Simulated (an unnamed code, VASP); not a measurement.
## Y in two plane-wave programs

One calculation is typed for both programs; each brings its own data sets. How far apart do they land? The cell is taken from a series of runs on this material, whose earlier steps may have relaxed, scaled, displaced or heated it; both programs get it as it stands.

Calculated with the unnamed code; plane waves, with VASP 6.6.1 beside it; PBEsol.

## 1. The starting structure

The structure is hexagonal, space group P6_3/mmc (No. 194). The conventional cell has a = 3.467 Å, b = 3.467 Å, c = 5.413 Å, α = 90.00°, β = 90.00°, γ = 120.00°. Nearest to Y lie 12 Y at 3.37 to 3.47 Å.

Structure file:

```cif
data_structure
_symmetry_space_group_name_H-M 'P 1'
_symmetry_Int_Tables_number 1
_cell_length_a 3.4667
_cell_length_b 3.4667
_cell_length_c 5.4131
_cell_angle_alpha 90.000
_cell_angle_beta 90.000
_cell_angle_gamma 120.000
_cell_volume 56.34
loop_
_atom_site_label
_atom_site_type_symbol
_atom_site_fract_x
_atom_site_fract_y
_atom_site_fract_z
_atom_site_occupancy
Y1 Y 0.33333 0.66667 0.25000 1
Y2 Y 0.66667 0.33333 0.75000 1
```

## 2. The unnamed code: zone-centre phonons, PBEsol

The unnamed code runs on its PAW soft_1 files.

Second derivatives magnify differences that forces hide, and they need a tight electronic threshold.

Contents of input.yaml:

```yaml
crystal:
  lattice:
    - [3.4666822088, 0.0, 0.0]
    - [-1.7333411044, 3.0022348596, 0.0]
    - [0.0, 0.0, 5.4130819241]
  atoms:
    - { symbol: "Y", position: [0.3333333333, 0.6666666667, 0.25] }
    - { symbol: "Y", position: [0.6666666667, 0.3333333333, 0.75] }
kpoints:
  mp_grid: { grid: [15, 15, 8] }
hamiltonian:
  xc: pbesol
  pseudopotentials: { kind: paw, paw: { folder: soft_1 }, xc_functional: pbe }
scf:
  occupations: { method: methfessel_paxton, width: 0.2 }
output:
  eigenvalues: true
phonons:
  method: dfpt
```

Started as:

```sh
$ dft run input.yaml --threads 4 --pin off --max-ram 10240MiB --backend cpu --events-out ev --progress --plain --runs-dir out
```

Numbers of over 12 decimals in the logs are rounded to 6 here.

What it wrote:

```text
zone centre: on kpoints.mp_grid the ground state, and the responses unless they are solved on pairs of k-points, stand on 320 of the mesh's 1800 k-points, reduced under 4 symmetry operations, with k and −k counted as one. Each operation leaves every solved displacement unchanged or reverses it
Engine: dft, x86_64-unknown-linux-gnu
Pseudopotentials: kind: paw
Pseudopotential: Y, paw, valence charge 11, recommended cutoff 420 eV (normal), soft_1/Y.paw
Functional definition: PBEsol
  exchange = pbesol_x
  correlation = pbesol_c
Crystal: 2 atoms, lattice volume = 56.338 Å³
Basis set: ecut = 420 eV, 1093 PW (Γ), exchange–correlation on 48×48×80 points (8 copies of the dense FFT grid, shifted against one another)
Bands: 15, of which v1, the nominal top of the filled ones, is band 11 counted from 1 (10 counted from 0)
Symmetry: 24 space group operations
k-points: 320 of 1800 (irreducible under 4 space group operations, time reversal used)
Non-local potential: Y, projectors of the file, l = 0: 3, l = 1: 2, l = 2: 2, l = 3: 1
PAW form: soft (Blöchl's): semilocal exchange-correlation on the pseudo side does not see the compensation charge
PAW frozen core: Y, regenerated for the run's functional, and the local potential with it (the file was generated under x = pbe(κ = 0.804, μ = 0.219515), c = pbe(β = 0.066725))
PAW one-centre angular grid: Y, 590 points (default); XC on 64 Gauss nodes
Initial density: superposition of atomic densities (chi_scale 0.1, normalization cell)
Initial wavefunctions: pseudopotential atomic-orbital guess
Functional: x = pbesol(κ = 0.804, μ = 0.123457), c = pbesol(β = 0.046)
SCF iter   1: F=—  HF=-7590.154326 eV  |F-HF|=—  |Δ(HF+E_count)|=         —  Δρ=1.44e-2  dr2=1.69e-1  ethr=3.10e-3  ⟨swp⟩=4.5  Hψ=20611  notcnv=0
preconditioner: auto → Kerker (q_TF=auto, 2.333 Å⁻¹)  [metal: Δε(μ)=0.008 eV  Ē_g=2.813 eV  σ=0.200 eV  W_gap=0.03  n_scr=10 (ndim 8)  ℏωp=12.1 eV  f_vac=0.000  D(μ)=3.42/eV (n_scr^D=34)]
SCF iter   2: F=—  HF=-7590.114936 eV  |F-HF|=—  |Δ(HF+E_count)|=   3.94e-2  S|Δr|=    0.00e0  Δρ=8.77e-3  dr2=6.34e-2  ethr=7.69e-4  ⟨swp⟩=1.0  Hψ=7360  notcnv=0
SCF iter   3: F=—  HF=-7590.092606 eV  |F-HF|=—  |Δ(HF+E_count)|=   2.23e-2  S|Δr|=    0.00e0  Δρ=1.45e-3  dr2=1.21e-3  ethr=2.88e-4  ⟨swp⟩=2.9  Hψ=8396  notcnv=0
SCF iter   4: F=—  HF=-7590.092472 eV  |F-HF|=—  |Δ(HF+E_count)|=   1.34e-4  S|Δr|=    0.00e0  Δρ=2.48e-4  dr2=2.71e-5  ethr=5.48e-6  ⟨swp⟩=2.6  Hψ=7367  notcnv=0
SCF iter   5: F=—  HF=-7590.092465 eV  |F-HF|=—  |Δ(HF+E_count)|=   6.81e-6  S|Δr|=    0.00e0  Δρ=5.10e-5  dr2=8.80e-7  ethr=1.23e-7  ⟨swp⟩=2.0  Hψ=8252  notcnv=0
SCF iter   6: F=—  HF=-7590.092465 eV  |F-HF|=—  |Δ(HF+E_count)|=   2.16e-8  S|Δr|=    0.00e0  Δρ=6.96e-6  dr2=2.03e-8  ethr=4.00e-9  ⟨swp⟩=1.0  Hψ=4805  notcnv=0
SCF iter   7: F=—  HF=-7590.092465 eV  |F-HF|=—  |Δ(HF+E_count)|=   4.45e-9  S|Δr|=    0.00e0  Δρ=1.50e-6  dr2=8.07e-10  ethr=9.25e-11  ⟨swp⟩=2.2  Hψ=7666  notcnv=0
SCF iter   8: F=-7590.092465 eV  HF=-7590.092465 eV  |F-HF|=4.55e-12  |Δ(HF+E_count)|=  1.31e-10  S|Δr|=    0.00e0  Δρ=1.17e-7  dr2=6.56e-12  ethr=1.00e-12  ⟨swp⟩=4.1  Hψ=23705  notcnv=0
SCF 1 converged in 8 iterations: F = -7590.092465 eV  dr2 = 6.56e-12
  greatest PAW one-centre occupation: 0.993 electrons in one spin orbital (limit 2), on the Y atom at site 1 (counted from 0), in its partial waves of l = 0
DFPT response loops at Γ: preconditioner auto → Kerker (q_TF=auto, 2.333 Å⁻¹) (partly filled bands, converged f_vac=0.000); β = 1.00, the filter's whole step (`scf.mixing.beta` (0.50) is not read by the response loops under this deck's `scf.mixing.preconditioner`; to damp them name `kerker` or `kerker_dos`, under which they read `scf.mixing.beta`, and type it under 1.00, their step now; both keys bind the ground state too); Broyden in place of MSR1
SCF converged after 8 iterations
Stability not checked: this state was not tested for a lower state beside it, because cold or Methfessel-Paxton smearing, or corrected tetrahedra, fill the levels in a way that the test cannot read (fill_not_monotonic; see scf.lower_state_search)
Free energy (F): -7590.092465 eV
Harris-Foulkes:  -7590.092465 eV  (|F-HF|=4.55e-12)
Internal energy: -7590.091847 eV  (E = F + TS)
E sigma→0 (E₀):  -7590.092311 eV
Entropy (-TS):   -0.000618 eV (-0.309 meV/atom)
Fermi energy:    11.121277 eV
--- Per-component energies (eV) ---
  E_band       = -198.075399
  E_kinetic    = 636.048846
  E_local      = -1093.734593  (includes V_loc(G=0)·N_el)
  E_nonlocal   = 58.035808
  E_hartree    = 346.282989
  E_xc         = -355.636131
  E_vxc        = -411.416781  (∫ρ·V_xc dr)
  E_paw        = -5527.989382  (= ΣΔE_a)
  E_vpaw       = -79.574727  (= ΣTr[D̂ρ^β])
  E_aug_tail   = 0.000045  (compensation charges beyond the density's cutoff)
  E_ewald      = -1653.396977
  E_core_change = 0.297547  (= ΣΔE_core)
  E_smearing   = -0.000618  (= −TS)
  E_closure    = -0.000000  (closes the sum)
  Σ components = -7590.092465   (vs F -7590.092465, Δ=0.00e0)
--- Band table (eV; the first three rows and the last of 320) ---
  k-point 0: bands = [... 7 lower, -10.6455, 6.2555, 9.0111, 12.5963, 12.9615, 12.9615, 13.3764, 13.7101]
  k-point 1: bands = [... 7 lower, -10.6869, 6.3781, 8.9794, 12.4302, 12.8880, 12.8880, 13.2570, 13.5985]
  k-point 2: bands = [... 7 lower, -10.7242, 6.7299, 8.8291, 12.1171, 12.7837, 12.7837, 12.9361, 13.3418]
  k-point 319: bands = [... 7 lower, -10.8294, 9.6898, 9.6898, 11.3029, 11.3029, 11.9427, 11.9427, 13.8967]
--- Phonons (Γ-DFPT): 2 representative perturbations + reference, on 320 of 1800 k-points (Σ response iterations 6) ---
  k mesh reduced under 4 symmetry operations, with k and −k counted as one. Each operation leaves every solved displacement unchanged or reverses it
  ASR residual: 1.141e-4 → 0.000e0 eV/Å²; symmetrization residual: 1.057e-13 eV/Å²
  ASR residual per site (eV/Å²): 1.14e-4 1.14e-4
  Γ frequencies (cm⁻¹): 0.00 0.00 0.00 89.60 89.60 167.96
  non-analytic LO–TO correction: not included (Born effective charges unavailable; polar crystals: no LO–TO splitting at Γ)
```

It took 10 s on 4 threads of Intel Xeon Platinum 8581C at 2.30GHz (Emerald Rapids), shared host; peak memory 1.1 GiB.

[end of part 1 of 2]

[Lines on the potential files, build, host, timing and source positions are cut from VASP's logs without a mark.]

[Logs are printed without paths, hosts, clocks, repeated set-up lines and the standing remarks that a program may print on its own settings, such as how far it seeks lower states.]

[Hosts, paths, dates, database ids (printed as entryN), source tags and the programs' standing remarks are cut or masked in the printed files.]

[VASP runs that did not converge can be left out without a line of their own.]
